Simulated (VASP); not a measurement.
# Mo4N in VASP: a series of runs

Mo4N is run at these levels: PBEsol; tasks: single point.

Program: VASP 6.6.1. These are calculated values, not measurements. Logs are shortened: lines on timing, memory, paths and dates and some standing lists are left out, and cuts for length are marked.

### 1 The cell of the first run

The cell holds a slab with vacuum, 5 atoms: a = 2.710 Å, b = 2.710 Å, c = 25.638 Å, α = 90.00°, β = 90.00°, γ = 109.47°.

### 2 Single point, PBEsol

Contents of INCAR:

```
ALGO     = Normal         # electronic algorithm
DIPOL    = 0.5 0.5 0.491
EDIFF    = 1E-6           # SCF threshold, eV
ENCUT    = 520            # plane-wave cutoff, eV
GGA      = PS             # functional
IDIPOL   = 3            
ISIF     = 2              # what is computed and relaxed
ISMEAR   = 0              # smearing method
LASPH    = True           # aspherical terms in the spheres
LCHARG   = True           # write CHGCAR
LDIPOL   = True         
LELF     = True           # ELF
LREAL    = False          # projectors in reciprocal space
LVACPOTAV= True         
LVHAR    = True         
LWAVE    = False          # write WAVECAR
NBANDS   = 38             # bands
NELM     = 80             # most SCF steps
PREC     = Accurate       # precision mode
SIGMA    = 0.1            # smearing width, eV
```

Contents of KPOINTS:

```
k-points
0
Gamma
  11 11 1
```

Contents of POSCAR:

```
Mo4N
1.0
    2.7100592319      0.0000000000      0.0000000000
   -0.9033530773      2.5550683471      0.0000000000
    0.0000000000      0.0000000000     25.6382622909
Mo N
4 1
Direct
    0.5000000000      0.5000000000      0.3315357299
    0.0000000000      0.0000000000      0.4178424410
    0.5000000000      0.5000000000      0.5041718993
    0.0000000000      0.0000000000      0.5867100328
    0.5000000000      0.5000000000      0.6159972431
```

Potentials or basis: VASP PAW PBE potentials, release 64 (Mo_sv, N).

On the command line:

```console
$ cat potpaw_PBE.64/Mo_sv/POTCAR potpaw_PBE.64/N/POTCAR > POTCAR
$ mpirun -np 1 vasp_std > vasp.out
```

OUTCAR:

```text
EDIFF = 1E-6
   ENCUT = 520
   GGA = PS
   ISIF = 2
   ISMEAR = 0
   LASPH = True
   LREAL = False
   NELM = 80
   PREC = Accurate

 ion  position               nearest neighbor table
   1  0.500  0.500  0.332-   2 2.71   2 2.71   2 3.13   2 3.13
   2  0.000  0.000  0.418-   1 2.71   1 2.71   3 2.71   3 2.71   1 3.13   1 3.13   3 3.13   3 3.13

   3  0.500  0.500  0.504-   4 2.63   4 2.63   2 2.71   2 2.71   4 3.06   4 3.06   2 3.13   2 3.13

   4  0.000  0.000  0.587-   5 1.74   5 1.74   5 2.34   5 2.34   3 2.63   3 2.63   3 3.06   3 3.06

   5  0.500  0.500  0.616-   4 1.74   4 1.74   4 2.34   4 2.34

  LATTYP: Found a base centered orthorhombic cell.
 ALAT       =     3.1293068541
 B/A-ratio  =     1.4142135624
 C/A-ratio  =     8.1929524607

  Lattice vectors:

 A1 = (   2.7100592319,   0.0000000000,   0.0000000000)
 A2 = (  -0.9033530773,   2.5550683471,   0.0000000000)
 A3 = (   0.0000000000,   0.0000000000,  25.6382622909)

Analysis of symmetry for initial positions (statically):
=====================================================================
 Subroutine PRICEL returns:
 Original cell was already a primitive cell.

 Routine SETGRP: Setting up the symmetry group for a
 base centered orthorhombic supercell.

 Subroutine GETGRP returns: Found  4 space group operations
 (whereof  4 operations were pure point group operations)
 out of a pool of  8 trial point group operations.

The static configuration has the point symmetry C_2v.

Analysis of symmetry for dynamics (positions and initial velocities):
=====================================================================
 Subroutine PRICEL returns:
 Original cell was already a primitive cell.

 Routine SETGRP: Setting up the symmetry group for a
 base centered orthorhombic supercell.

 Subroutine GETGRP returns: Found  4 space group operations
 (whereof  4 operations were pure point group operations)
 out of a pool of  8 trial point group operations.

The dynamic configuration has the point symmetry C_2v.

 Subroutine INISYM returns: Found  4 space group operations
 (whereof  4 operations are pure point group operations),
 and found     1 'primitive' translations

----------------------------------------------------------------------------------------

                                     Primitive cell

  volume of cell :     177.5292

  direct lattice vectors                    reciprocal lattice vectors
     2.710059232  0.000000000  0.000000000     0.368995625  0.130459654  0.000000000
    -0.903353077  2.555068347  0.000000000     0.000000000  0.391378963  0.000000000
     0.000000000  0.000000000 25.638262291     0.000000000  0.000000000  0.039004204

  length of vectors
     2.710059232  2.710059232 25.638262291     0.391378963  0.391378963  0.039004204

  position of ions in fractional coordinates (direct lattice)
     0.500000000  0.500000000  0.331535730
     0.000000000  0.000000000  0.417842441
     0.500000000  0.500000000  0.504171899
     0.000000000  0.000000000  0.586710033
     0.500000000  0.500000000  0.615997243

  ion indices of the primitive-cell ions
   primitive index   ion index
                 1           1
                 2           2
                 3           3
                 4           4
                 5           5

----------------------------------------------------------------------------------------

 KPOINTS: k-points

Automatic generation of k-mesh.
 Grid dimensions read from file:
 generate k-points for:   11   11    1

 Generating k-lattice:

  Cartesian coordinates                     Fractional coordinates (reciprocal lattice)
     0.033545057  0.011859969  0.000000000     0.090909091 -0.000000000  0.000000000
     0.000000000  0.035579906  0.000000000     0.000000000  0.090909091  0.000000000
     0.000000000  0.000000000  0.039004204     0.000000000  0.000000000  1.000000000

  Length of vectors
     0.035579906  0.035579906  0.039004204

  Shift w.r.t. Gamma in fractional coordinates (k-lattice)
     0.000000000  0.000000000  0.000000000

 Subroutine IBZKPT returns following result:
 ===========================================

 Found     36 irreducible k-points:

 Following reciprocal coordinates:
            Coordinates               Weight
  0.000000  0.000000  0.000000      1.000000
  0.090909  0.000000  0.000000      4.000000
  0.181818  0.000000  0.000000      4.000000
  0.272727 -0.000000  0.000000      4.000000
  0.363636  0.000000  0.000000      4.000000
  0.454545 -0.000000  0.000000      4.000000
[... 16 lines left out ...]
 -0.272727  0.181818  0.000000      4.000000
 -0.181818  0.181818  0.000000      2.000000
 [... further k-points ...]
   k-points           NKPTS =     36   k-points in BZ     NKDIM =     36   number of bands    NBANDS=     38
   number of dos      NEDOS =    301   number of ions     NIONS =      5
   total plane-waves  NPLWV =  76800
   dimension x,y,z NGX =    20 NGY =   20 NGZ =  192
   dimension x,y,z NGXF=    40 NGYF=   40 NGZF=  384
   ions per type =               4   1
   NGX,Y,Z   is equivalent  to a cutoff of  12.27, 12.27, 12.45 a.u.
   NGXF,Y,Z  is equivalent  to a cutoff of  24.54, 24.54, 24.90 a.u.
 SYSTEM =  unknown system
   PREC   = accura    normal or accurate (medium, high low for compatibility)
   ISTART =      0    job   : 0-new  1-cont  2-samecut
   ICHARG =      2    charge: 1-file 2-atom 10-const
   ISPIN  =      1    spin polarized calculation?
   LNONCOLLINEAR =      F non collinear calculations
   LSORBIT =      F    spin-orbit coupling
   LASPH  =      T    aspherical Exc in radial PAW
   ENCUT  =  520.0 eV  38.22 Ry    6.18 a.u.   5.04  5.04 47.67*2*pi/ulx,y,z
   NELM   =     80;   NELMIN=  2; NELMDL= -5     # of ELM steps
   EDIFF  = 0.1E-05   stopping-criterion for ELM
   LREAL  =      F    real-space projection
   EDIFFG = 0.1E-04   stopping-criterion for IOM
   NSW    =      0    number of steps for IOM
   IBRION =     -1    ionic relax: 0-MD 1-quasi-New 2-CG
   NFREE  =      0    steps in history (QN), initial steepest desc. (CG)
   ISIF   =      2    stress and relaxation
   ISYM   =      2    0-nonsym 1-usesym 2-fastsym
   POTIM  = 0.5000    time-step for ionic-motion
   TEBEG  =    0.0;   TEEND  =   0.0 temperature during run
   PSTRESS=    0.0 pullay stress
   NELECT =      61.0000    total number of electrons
   NUPDOWN=      -1.0000    fix difference up-down
   EMIN   =  10.00;   EMAX   =-10.00  energy-range for DOS
   EFERMI =   0.00;   METHOD = LEGACY
   ISMEAR =     0;   SIGMA  =   0.10  broadening in eV -4-tet -1-fermi 0-gaus
   EFERMI_NEDOS =   21; number of points for ismear=-14 and -15
   IALGO  =     38    algorithm
   IMIX   =      4    mixing-type and parameters
     AMIX     =   0.40;   BMIX     =  1.00
     AMIX_MAG =   1.60;   BMIX_MAG =  1.00
  volume/ion in A,a.u.               =      35.51       239.61
  Fermi-wavevector in a.u.,A,eV,Ry     =   1.146643  2.166841 17.888800  1.314790
  Thomas-Fermi vector in A             =   2.283326
   LORBIT       =      0    0 simple, 1 ext, 2 COOP (PROOUT), +10 PAW based schemes
   GGA     = PS    functional components
   LHFCALC =     F    Hartree Fock is set to
   AEXX    =    0.0000 exact exchange contribution
   IVDW    =     0    specifies the selected vdW correction
   LEPSILON=     F    determine dielectric tensor
   LRPA    =     F    only Hartree local field effects (RPA)
 non-spin polarized calculation
 Gauss-broadening in eV      SIGMA  =   0.10
  energy-cutoff  :      520.00
  volume of cell :      177.53
 maximum number of plane-waves:      4832
   NGX = 11   NGY = 11   NGZ = 95

 dipolmoment           0.000000      0.000000     -0.021257 electrons x Angstroem

 number of electron      60.9999990 magnetization

 dipolmoment           0.000000      0.000000      0.021410 electrons x Angstroem

 Free energy of the ion-electron system (eV)
  ---------------------------------------------------
  ext. energy  EPLUGINS =         0.00000000
  ---------------------------------------------------
  free energy    TOTEN  =       -52.36321033 eV

  energy without entropy =      -52.34539513  energy(sigma->0) =      -52.35430273

 E-fermi :   1.6249     XC(G=0):  -5.7308

 val. band max:        1.6246288063   @ k =  -0.3636   0.2727   0.0000
 cond. band min:       1.6971326085   @ k =  -0.4545   0.4545   0.0000
 fundamental gap:      0.0725038022
 Fermi energy:         1.6248617147

 k-point     1 :       0.0000    0.0000    0.0000
  band No.  band energies     occupation
      1     -59.8902      2.00000
      2     -59.5172      2.00000
      3     -59.2536      2.00000
      4     -59.2139      2.00000
      5     -34.3793      2.00000
      6     -34.1321      2.00000
[... 30 lines left out ...]
     37       3.0763      0.00000
     38       3.3896      0.00000

 k-point     2 :       0.0909    0.0000    0.0000
  band No.  band energies     occupation
      1     -59.8753      2.00000
      2     -59.5034      2.00000
      3     -59.2429      2.00000
      4     -59.2056      2.00000
      5     -34.3533      2.00000
      6     -34.2193      2.00000
[... 30 lines left out ...]
     37       3.2220      0.00000
     38       3.4366      0.00000

 k-point     3 :       0.1818    0.0000    0.0000
  band No.  band energies     occupation
      1     -59.8350      2.00000
      2     -59.4658      2.00000
      3     -59.2141      2.00000
      4     -59.1835      2.00000
      5     -34.4707      2.00000
      6     -34.2751      2.00000
[... 30 lines left out ...]
     37       3.3301      0.00000
[... 781 lines left out ...]
 k-point    23 :      -0.2727    0.1818    0.0000
  band No.  band energies     occupation
      1     -59.7647      2.00000
      2     -59.4006      2.00000
      3     -59.1490      2.00000
      4     -59.1192      2.00000
      5     -34.4983      2.00000
      6     -34.1930      2.00000
[... 30 lines left out ...]
     37       3.2597      0.00000
     38       3.7912      0.00000

 k-point    24 :      -0.1818    0.1818    0.0000
  band No.  band energies     occupation
      1     -59.8082      2.00000
      2     -59.4411      2.00000
      3     -59.1839      2.00000
      4     -59.1497      2.00000
      5     -34.3023      2.00000
      6     -34.2601      2.00000
[... 30 lines left out ...]
     37       3.0080      0.00000
     38       3.6565      0.00000

 [... further k-points ...]

------------------------ aborting loop because EDIFF is reached ----------------------------------------

  FORCE on cell =-STRESS in cart. coord.  units (eV):
  Direction    XX          YY          ZZ          XY          YZ          ZX
  --------------------------------------------------------------------------------------
  -------------------------------------------------------------------------------------
  Total        7.6689794     14.3088316      7.6631702      9.3901691      0.0000000      0.0000000
  in kB       69.2114999    129.1352669     69.1590732     84.7450041      0.0000000      0.0000000
  external PRESSURE =      89.1686133 kB  Pullay stress =       0.0000000 kB

 VOLUME and BASIS-vectors are now :
 -----------------------------------------------------------------------------
  energy-cutoff  :      520.00
  volume of cell :      177.53
      direct lattice vectors                 reciprocal lattice vectors
     2.710059232  0.000000000  0.000000000     0.368995625  0.130459654  0.000000000
    -0.903353077  2.555068347  0.000000000     0.000000000  0.391378963  0.000000000
     0.000000000  0.000000000 25.638262291     0.000000000  0.000000000  0.039004204

 POSITION                                       TOTAL-FORCE (eV/Angst)
 -----------------------------------------------------------------------------------
      0.90335      1.27753      8.50000        -0.000000      0.000000      0.760077
      0.00000      0.00000     10.71275         0.000000      0.000000     -0.637534
      0.90335      1.27753     12.92609         0.000000      0.000000     -2.534448
      0.00000      0.00000     15.04223         0.000000      0.000000     -3.665050
      0.90335      1.27753     15.79310         0.000000      0.000000      6.076956
 -----------------------------------------------------------------------------------
    total drift:                                0.000000      0.000000     -0.001102

  FREE ENERGIE OF THE ION-ELECTRON SYSTEM (eV)
  ---------------------------------------------------
  free  energy   TOTEN  =       -52.3632103329 eV

  energy  without entropy=      -52.3453951281  energy(sigma->0) =      -52.35430273

 vacuum level on the upper side and lower side of the slab         6.863         6.304
```

Wall time 8.4 min (1 thread of Intel Xeon Platinum 8488C (Sapphire Rapids), shared host); peak memory 0.38 GiB.

Results:

- Free energy: -52.3632 eV
- Largest force: 6.077 eV/Å
- Band gap on the k mesh: zero (an odd number of electrons rules out a gap without spin polarisation)

Forces in eV/Å, atoms in the order of the input:
```
Mo   0.000  0.000  0.760
Mo   0.000  0.000 -0.638
Mo   0.000  0.000 -2.534
Mo   0.000  0.000 -3.665
N    0.000  0.000  6.077
```

Caveat: the PAW data sets were made with another functional, which shifts forces and pressure a little.

### 3 Single point, PBEsol

Contents of INCAR:

```
SYSTEM = Mo4N
PREC = Accurate ; ENCUT = 520
EDIFF = 1E-7 ; ISMEAR = 0
SIGMA = 0.1 ; LREAL = .FALSE.
LASPH = .TRUE. ; NELM = 100
ALGO = Normal ; ISIF = 2
LWAVE = .FALSE. ; LCHARG = .TRUE.
LDIPOL = .TRUE. ; IDIPOL = 3
DIPOL = 0.5 0.5 0.499 ; GGA = PS
LELF = .TRUE. ; LVHAR = .TRUE.
LVACPOTAV = .TRUE. ; NBANDS = 38
```

Contents of KPOINTS:

```
regular mesh
0
G
  11 11 1
  0 0 0
```

POSCAR, as its differences from that of step 2:

```diff
@@ -12,2 +12,2 @@
     0.0000000000      0.0000000000      0.5867100328
-    0.5000000000      0.5000000000      0.6159972431
+    0.5000000000      0.5000000000      0.6550014466
```

Potentials or basis: VASP PAW PBE potentials, release 64 (Mo_sv, N).

On the command line:

```console
$ cat potpaw_PBE.64/Mo_sv/POTCAR potpaw_PBE.64/N/POTCAR > POTCAR
$ mpirun -np 1 vasp_std > vasp.out
```

Wall time 7.3 min (1 thread of Intel Xeon Platinum 8488C (Sapphire Rapids), shared host); peak memory 0.37 GiB.

Results (log left out):

| Item | Value |
| --- | --- |
| Free energy | -51.1776 eV |
| Largest force | 5.152 eV/Å |
| Band gap on the k mesh | zero (an odd number of electrons rules out a gap without spin polarisation) |

Forces in eV/Å, atoms in the order of the input:
```
Mo   0.000  0.000  0.709
Mo   0.000  0.000 -0.742
Mo   0.000  0.000 -0.857
Mo   0.000  0.000  5.152
N    0.000  0.000 -4.262
```

Levels at points of the mesh, in eV from the Fermi level:
```tsv
k point	band 27	band 28	band 29	band 30	band 31	band 32	band 33	band 34	band 35	band 36
(0.00, 0.00, 0.00)	-1.52	-1.48	-1.42	-0.62	-0.40	0.71	1.06	1.13	1.13	1.38
```

Caveat: the PAW data sets were made with another functional, which shifts forces and pressure a little.

### 4 Single point, PBEsol

Contents of INCAR:

```
PREC = Accurate ; ENCUT = 520
EDIFF = 1E-7 ; ISMEAR = 0
SIGMA = 0.1 ; LREAL = False
LASPH = True ; NELM = 100
ALGO = Normal ; ISIF = 2
LWAVE = False ; LCHARG = False
LDIPOL = True ; IDIPOL = 3
DIPOL = 0.5 0.5 0.503 ; GGA = PS
NBANDS = 38
```

Contents of KPOINTS:

```
regular mesh
0
Gamma
  11 11 1
```

POSCAR, as its differences from that of step 3:

```diff
@@ -12,2 +12,2 @@
     0.0000000000      0.0000000000      0.5867100328
-    0.5000000000      0.5000000000      0.6550014466
+    0.5000000000      0.5000000000      0.6745035484
```

On the command line:

```console
$ cat potpaw_PBE.64/Mo_sv/POTCAR potpaw_PBE.64/N/POTCAR > POTCAR
$ mpirun -np 1 vasp_std > vasp.out
```

It took 6.4 min on 1 thread of Intel Xeon Platinum 8488C (Sapphire Rapids), shared host; peak memory 0.38 GiB.

Results (log left out):

| Item | Value |
| --- | --- |
| Free energy | -49.2160 eV |
| Largest force | 3.704 eV/Å |
| Band gap on the k mesh | zero (an odd number of electrons rules out a gap without spin polarisation) |

Forces on the atoms (eV/Å):
```
Mo   0.000  0.000  0.633
Mo   0.000  0.000 -0.669
Mo   0.000  0.000 -0.387
Mo   0.000  0.000  3.704
N    0.000  0.000 -3.281
```

Levels at points of the mesh, in eV from the Fermi level:
```csv
k point,band 28,band 29,band 30,band 31,band 32,band 33
"(0.00, 0.00, 0.00)",-1.43,-1.15,-0.53,0.15,0.76,1.06
```

Caveat: the PAW data sets were made with another functional, which shifts forces and pressure a little.

### 5 Single point, PBEsol

Contents of INCAR:

```
SYSTEM = Mo4N
ALGO     = Normal         ! electronic algorithm
DIPOL    = 0.5 0.5 0.489
EDIFF    = 1E-6           ! SCF threshold, eV
ENCUT    = 520            ! plane-wave cutoff, eV
GGA      = PS             ! functional
IDIPOL   = 3            
ISIF     = 2              ! what is computed and relaxed
ISMEAR   = 0              ! smearing method
LASPH    = .TRUE.         ! aspherical terms in the spheres
LCHARG   = .TRUE.         ! write CHGCAR
LDIPOL   = .TRUE.       
LELF     = .TRUE.         ! ELF
LREAL    = .FALSE.        ! projectors in reciprocal space
LVACPOTAV= .TRUE.       
LVHAR    = .TRUE.       
LWAVE    = .FALSE.        ! write WAVECAR
NBANDS   = 38             ! bands
NELM     = 80             ! most SCF steps
PREC     = Accurate       ! precision mode
SIGMA    = 0.1            ! smearing width, eV
```

Contents of KPOINTS:

```
k-points
0
G
  11 11 1
  0 0 0
```

POSCAR, as its differences from that of step 4:

```diff
@@ -12,2 +12,2 @@
     0.0000000000      0.0000000000      0.5867100328
-    0.5000000000      0.5000000000      0.6745035484
+    0.5000000000      0.5000000000      0.6062461922
```

On the command line:

```console
$ cat potpaw_PBE.64/Mo_sv/POTCAR potpaw_PBE.64/N/POTCAR > POTCAR
$ mpirun -np 1 vasp_std > vasp.out
```

It took 7.1 min on 1 thread of Intel Xeon Platinum 8488C (Sapphire Rapids), shared host; peak memory 0.38 GiB.

It converged, with:

| Property | Result |
| --- | --- |
| Free energy | -50.2981 eV |
| Largest force | 9.976 eV/Å |
| Band gap on the k mesh | zero (an odd number of electrons rules out a gap without spin polarisation) |

Forces on the atoms (eV/Å):
```
Mo   0.000  0.000  0.805
Mo   0.000  0.000 -0.551
Mo   0.000  0.000 -2.930
Mo   0.000  0.000 -7.300
N    0.000  0.000  9.976
```

Levels at points of the mesh, in eV from the Fermi level:
```
           k point  band 27  band 28  band 29  band 30  band 31  band 32  band 33  band 34  band 35  band 36
(0.00, 0.00, 0.00)    -2.32    -1.73    -1.66    -1.41    -0.77    -0.62     0.82     1.27     1.30     1.38
```

Caveat: the PAW data sets were made with another functional, which shifts forces and pressure a little.

### 6 Summary

```csv
cell,gap on the mesh (eV),largest force (eV/Å)
"as given, atomic positions A",none,6.08
"as given, atomic positions B",none,5.15
"as given, atomic positions C",none,3.70
"as given, atomic positions D",none,9.98
```

Alike in all rows: task single point; level PBEsol; potentials or basis VASP PAW PBE potentials, release 64 (Mo_sv, N); no spin polarisation; k mesh 11 × 11 × 1; cutoff (eV) 520; smearing gaussian 0.1 eV.

Caveats: the PAW data sets were made with another functional, which shifts forces and pressure a little.

Total energies depend on the potentials used, so only differences within one code and one set of settings carry meaning.

The gap in the log of VASP goes by the Fermi energy; the results here count the filled bands.